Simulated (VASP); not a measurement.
# Sc3PbC (Pm-3m) in VASP: notebook

Runs on Sc3PbC. Level: LDA. Tasks: single point.

Everything below comes from runs of VASP 6.6.1. Logs are shortened: lines on timing, memory, paths and dates and some standing lists are left out, and cuts for length are marked.

## Step 1: The cell of the first run

Symmetry: Pm-3m, No. 221, cubic system. The conventional cell has a = 4.460 Å, b = 4.460 Å, c = 4.460 Å, α = 90.00°, β = 90.00°, γ = 90.00°. Sc (site symmetry 4/mmm) has 2 C at 2.23 Å within 2.9 Å. Pb (site symmetry m-3m) has 12 Sc at 3.15 Å and 8 C at 3.86 Å within 4.1 Å. Within 2.9 Å of C (site symmetry m-3m) lie 6 Sc at 2.23 Å.

## Step 2: Single point, LDA

INCAR reads:

```
  PREC = Accurate
  ENCUT = 520
  EDIFF = 1E-6
  ISMEAR = 1
  SIGMA = 0.1
  LREAL = F
  LASPH = T
  NELM = 100
  ALGO = Normal
  ISIF = 2
  LWAVE = F
  LCHARG = F
  NBANDS = 34
```

KPOINTS reads:

```
regular mesh
0
Gamma
  6 6 6
```

POSCAR reads:

```
Sc3PbC
1.0
    4.4600478131      0.0000000000      0.0000000000
    0.0000000000      4.4600478131      0.0000000000
    0.0000000000      0.0000000000      4.4600478131
Sc Pb C
3 1 1
Direct
    0.0000000000      0.5000000000      0.5000000000
    0.5000000000      0.5000000000      0.0000000000
    0.5000000000      0.0000000000      0.5000000000
    0.0000000000      0.0000000000      0.0000000000
    0.5000000000      0.5000000000      0.5000000000
```

Potentials or basis: VASP PAW LDA potentials, release 64 (Sc_sv, Pb_d, C).

Run with:

```
$ cat potpaw_LDA.64/Sc_sv/POTCAR potpaw_LDA.64/Pb_d/POTCAR potpaw_LDA.64/C/POTCAR > POTCAR
$ mpirun -np 1 vasp_std > vasp.out
```

OUTCAR:

```text
PREC = Accurate
   ENCUT = 520
   EDIFF = 1E-6
   ISMEAR = 1
   LREAL = F
   LASPH = T
   NELM = 100
   ISIF = 2

 ion  position               nearest neighbor table
   1  0.000  0.500  0.500-   5 2.23   5 2.23   4 3.15   2 3.15   2 3.15   4 3.15   3 3.15   4 3.15
                             4 3.15   2 3.15   3 3.15   3 3.15   2 3.15   3 3.15
   2  0.500  0.500  0.000-   5 2.23   5 2.23   4 3.15   1 3.15   1 3.15   3 3.15   3 3.15   3 3.15
                             4 3.15   3 3.15   1 3.15   4 3.15   1 3.15   4 3.15
   3  0.500  0.000  0.500-   5 2.23   5 2.23   4 3.15   1 3.15   2 3.15   4 3.15   1 3.15   2 3.15
                             2 3.15   2 3.15   1 3.15   4 3.15   4 3.15   1 3.15
   4  0.000  0.000  0.000-   1 3.15   2 3.15   3 3.15   1 3.15   3 3.15   1 3.15   2 3.15   1 3.15
                             2 3.15   3 3.15   3 3.15   2 3.15
   5  0.500  0.500  0.500-   1 2.23   2 2.23   3 2.23   2 2.23   3 2.23   1 2.23

  LATTYP: Found a simple cubic cell.
 ALAT       =     4.4600478131

  Lattice vectors:

 A1 = (   4.4600478131,   0.0000000000,   0.0000000000)
 A2 = (   0.0000000000,   4.4600478131,   0.0000000000)
 A3 = (   0.0000000000,   0.0000000000,   4.4600478131)

Analysis of symmetry for initial positions (statically):
=====================================================================
 Subroutine PRICEL returns:
 Original cell was already a primitive cell.

 Routine SETGRP: Setting up the symmetry group for a
 simple cubic supercell.

 Subroutine GETGRP returns: Found 48 space group operations
 (whereof 48 operations were pure point group operations)
 out of a pool of 48 trial point group operations.

The static configuration has the point symmetry O_h .

Analysis of symmetry for dynamics (positions and initial velocities):
=====================================================================
 Subroutine PRICEL returns:
 Original cell was already a primitive cell.

 Routine SETGRP: Setting up the symmetry group for a
 simple cubic supercell.

 Subroutine GETGRP returns: Found 48 space group operations
 (whereof 48 operations were pure point group operations)
 out of a pool of 48 trial point group operations.

The dynamic configuration has the point symmetry O_h .

 Subroutine INISYM returns: Found 48 space group operations
 (whereof 48 operations are pure point group operations),
 and found     1 'primitive' translations

[... 95 lines left out ...]
   EDIFF  = 0.1E-05   stopping-criterion for ELM
   LREAL  =      F    real-space projection
   EDIFFG = 0.1E-04   stopping-criterion for IOM
   NSW    =      0    number of steps for IOM
   IBRION =     -1    ionic relax: 0-MD 1-quasi-New 2-CG
   NFREE  =      0    steps in history (QN), initial steepest desc. (CG)
   ISIF   =      2    stress and relaxation
   ISYM   =      2    0-nonsym 1-usesym 2-fastsym
   POTIM  = 0.5000    time-step for ionic-motion
   TEBEG  =    0.0;   TEEND  =   0.0 temperature during run
   PSTRESS=    0.0 pullay stress
   NELECT =      51.0000    total number of electrons
   NUPDOWN=      -1.0000    fix difference up-down
   EMIN   =  10.00;   EMAX   =-10.00  energy-range for DOS
   EFERMI =   0.00;   METHOD = LEGACY
   ISMEAR =     1;   SIGMA  =   0.10  broadening in eV -4-tet -1-fermi 0-gaus
   EFERMI_NEDOS =   21; number of points for ismear=-14 and -15
   IALGO  =     38    algorithm
   IMIX   =      4    mixing-type and parameters
     AMIX     =   0.40;   BMIX     =  1.00
     AMIX_MAG =   1.60;   BMIX_MAG =  1.00
  volume/ion in A,a.u.               =      17.74       119.74
  Fermi-wavevector in a.u.,A,eV,Ry     =   1.361211  2.572315 25.210164  1.852895
  Thomas-Fermi vector in A             =   2.487806
   LORBIT       =      0    0 simple, 1 ext, 2 COOP (PROOUT), +10 PAW based schemes
   GGA     = CA    functional components
   LHFCALC =     F    Hartree Fock is set to
   AEXX    =    0.0000 exact exchange contribution
   IVDW    =     0    specifies the selected vdW correction
   LEPSILON=     F    determine dielectric tensor
   LRPA    =     F    only Hartree local field effects (RPA)
 non-spin polarized calculation
 Methfessel and Paxton  Order N= 1 SIGMA  =   0.10
  energy-cutoff  :      520.00
  volume of cell :       88.72
 maximum number of plane-waves:      2440
 NGX is ok and might be reduce to    36
   NGX = 17   NGY = 17   NGZ = 17

 number of electron      50.9999994 magnetization

 Free energy of the ion-electron system (eV)
  ---------------------------------------------------
  ext. energy  EPLUGINS =         0.00000000
  ---------------------------------------------------
  free energy    TOTEN  =       -38.46792628 eV

  energy without entropy =      -38.46770680  energy(sigma->0) =      -38.46785312

 E-fermi :   6.6606     XC(G=0): -11.3858

 val. band max:        6.6229966668   @ k =   0.3333   0.1667   0.0000
 cond. band min:       6.7246148278   @ k =   0.5000   0.1667   0.0000
 fundamental gap:      0.1016181610
 Fermi energy:         6.6605585735

 k-point     1 :       0.0000    0.0000    0.0000
  band No.  band energies     occupation
      1     -42.1198      2.00000
      2     -42.0142      2.00000
      3     -42.0142      2.00000
      4     -21.3160      2.00000
      5     -21.3160      2.00000
      6     -21.3160      2.00000
[... 729 lines left out ...]
     33       9.3264      0.00000
     34       9.3264      0.00000

------------------------ aborting loop because EDIFF is reached ----------------------------------------

  FORCE on cell =-STRESS in cart. coord.  units (eV):
  Direction    XX          YY          ZZ          XY          YZ          ZX
  --------------------------------------------------------------------------------------
  -------------------------------------------------------------------------------------
  Total        0.2394790      0.2394790      0.2394790     -0.0000000     -0.0000000      0.0000000
  in kB        4.3247355      4.3247355      4.3247355     -0.0000000     -0.0000000      0.0000000
  external PRESSURE =       4.3247355 kB  Pullay stress =       0.0000000 kB

 VOLUME and BASIS-vectors are now :
 -----------------------------------------------------------------------------
  energy-cutoff  :      520.00
  volume of cell :       88.72
      direct lattice vectors                 reciprocal lattice vectors
     4.460047813  0.000000000  0.000000000     0.224212843  0.000000000  0.000000000
     0.000000000  4.460047813  0.000000000     0.000000000  0.224212843  0.000000000
     0.000000000  0.000000000  4.460047813     0.000000000  0.000000000  0.224212843

 POSITION                                       TOTAL-FORCE (eV/Angst)
 -----------------------------------------------------------------------------------
      0.00000      2.23002      2.23002         0.000000      0.000000      0.000000
      2.23002      2.23002      0.00000         0.000000      0.000000      0.000000
      2.23002      0.00000      2.23002         0.000000      0.000000      0.000000
      0.00000      0.00000      0.00000         0.000000      0.000000      0.000000
      2.23002      2.23002      2.23002         0.000000      0.000000      0.000000
 -----------------------------------------------------------------------------------
    total drift:                                0.000000      0.000000      0.000000

  FREE ENERGIE OF THE ION-ELECTRON SYSTEM (eV)
  ---------------------------------------------------
  free  energy   TOTEN  =       -38.4679262759 eV

  energy  without entropy=      -38.4677067987  energy(sigma->0) =      -38.46785312
```

OSZICAR:

```text
N       E                     dE             d eps       ncg     rms          rms(c)
DAV:   1     0.913217118515E+03    0.91322E+03   -0.22623E+04  1368   0.175E+03
DAV:   2     0.560432732207E+02   -0.85717E+03   -0.84272E+03  1744   0.708E+02
DAV:   3    -0.403560706479E+02   -0.96399E+02   -0.93794E+02  2142   0.303E+02
DAV:   4    -0.468811327975E+02   -0.65251E+01   -0.64479E+01  2240   0.670E+01
DAV:   5    -0.471750906945E+02   -0.29396E+00   -0.29337E+00  2312   0.166E+01    0.192E+01
DAV:   6    -0.388834950844E+02    0.82916E+01   -0.48109E+01  2032   0.380E+01    0.615E+00
DAV:   7    -0.385811929894E+02    0.30230E+00   -0.19709E+00  2128   0.981E+00    0.376E+00
DAV:   8    -0.384962606785E+02    0.84932E-01   -0.84199E-01  2070   0.513E+00    0.106E+00
DAV:   9    -0.384687114985E+02    0.27549E-01   -0.19884E-01  2088   0.216E+00    0.356E-01
DAV:  10    -0.384681333809E+02    0.57812E-03   -0.22050E-02  2200   0.935E-01    0.141E-01
DAV:  11    -0.384679164195E+02    0.21696E-03   -0.14100E-03  2256   0.315E-01    0.376E-02
DAV:  12    -0.384679260088E+02   -0.95893E-05   -0.19067E-04  2256   0.830E-02    0.911E-03
DAV:  13    -0.384679262759E+02   -0.26712E-06   -0.75995E-06  1600   0.232E-02
   1 F= -.38467926E+02 E0= -.38467853E+02  d E =-.219477E-03
```

stdout:

```text
POSCAR found type information on POSCAR ScPbC
 POSCAR found :  3 types and       5 ions
 scaLAPACK will be used
 LDA part: xc-table for (Slater(with rela. corr.)+CA(PZ))
 , standard interpolation
 POSCAR, INCAR and KPOINTS ok, starting setup
 FFT: planning ... GRIDC
 FFT: planning ... GRID_SOFT
 FFT: planning ... GRID
 WAVECAR not read
 entering main loop
```

It took 41 s on 1 thread of AMD EPYC 9R45 (Zen 5), shared host; peak memory 0.18 GiB.

What came out:

- Free energy: -38.4679 eV
- Pressure: 0.4 GPa
- Band gap on the k mesh: zero (an odd number of electrons rules out a gap without spin polarisation)

Caveat: spin-orbit coupling is left out, which moves the levels of the heavy elements.

## Step 3: Single point, LDA

This run uses another cell than the first one, of 18.10 Å³/atom.

INCAR reads:

```
SYSTEM = Sc3PbC
PREC = Accurate
ENCUT = 520
EDIFF = 1E-6
ISMEAR = 1
SIGMA = 0.1
LREAL = .FALSE.
LASPH = .TRUE.
NELM = 80
ALGO = Normal
ISIF = 2
LWAVE = .FALSE.
LCHARG = .TRUE.
GGA = CA
LELF = .TRUE.
LVHAR = .TRUE.
NBANDS = 34
```

KPOINTS reads:

```
regular mesh
0
G
  6 6 6
  0 0 0
```

POSCAR, as its differences from that of step 2:

```diff
@@ -2,5 +2,5 @@
 1.0
-    4.4600478131      0.0000000000      0.0000000000
-    0.0000000000      4.4600478131      0.0000000000
-    0.0000000000      0.0000000000      4.4600478131
+    4.4895854144      0.0000000000      0.0000000000
+    0.0000000000      4.4895854144      0.0000000000
+    0.0000000000      0.0000000000      4.4895854144
 Sc Pb C
```

Potentials or basis: VASP PAW LDA potentials, release 64 (Sc_sv, Pb_d, C).

Run with:

```
$ cat potpaw_LDA.64/Sc_sv/POTCAR potpaw_LDA.64/Pb_d/POTCAR potpaw_LDA.64/C/POTCAR > POTCAR
$ mpirun -np 1 vasp_std > vasp.out
```

Run time: 45 s. Hardware: 1 thread of AMD EPYC 9R45 (Zen 5), shared host; peak memory 0.18 GiB.

It converged, with:

```yaml
Free_energy: -38.4616 eV
Pressure: -1.7 GPa
Band_gap_on_the_k_mesh: zero (an odd number of electrons rules out a gap without spin polarisation)
```

Levels at points of the mesh, in eV from the Fermi level:
| k point | band 22 | band 23 | band 24 | band 25 | band 26 | band 27 | band 28 | band 29 |
| --- | --- | --- | --- | --- | --- | --- | --- | --- |
| (0.00, 0.00, 0.00) | -1.80 | -1.03 | -1.03 | -0.55 | -0.55 | -0.55 | 1.12 | 1.12 |
| (0.50, 0.00, 0.00) | -1.88 | -1.88 | -1.69 | -1.69 | -0.23 | 0.12 | 1.05 | 1.56 |
| (0.50, 0.50, 0.00) | -2.44 | -2.24 | -2.24 | -1.85 | 0.91 | 0.91 | 1.00 | 1.00 |
| (0.50, 0.50, 0.50) | -4.16 | -2.32 | -2.32 | -2.32 | 0.88 | 0.88 | 0.88 | 1.13 |

Caveat: spin-orbit coupling is left out, which moves the levels of the heavy elements.

The gap in the log of VASP goes by the Fermi energy; the results here count the filled bands.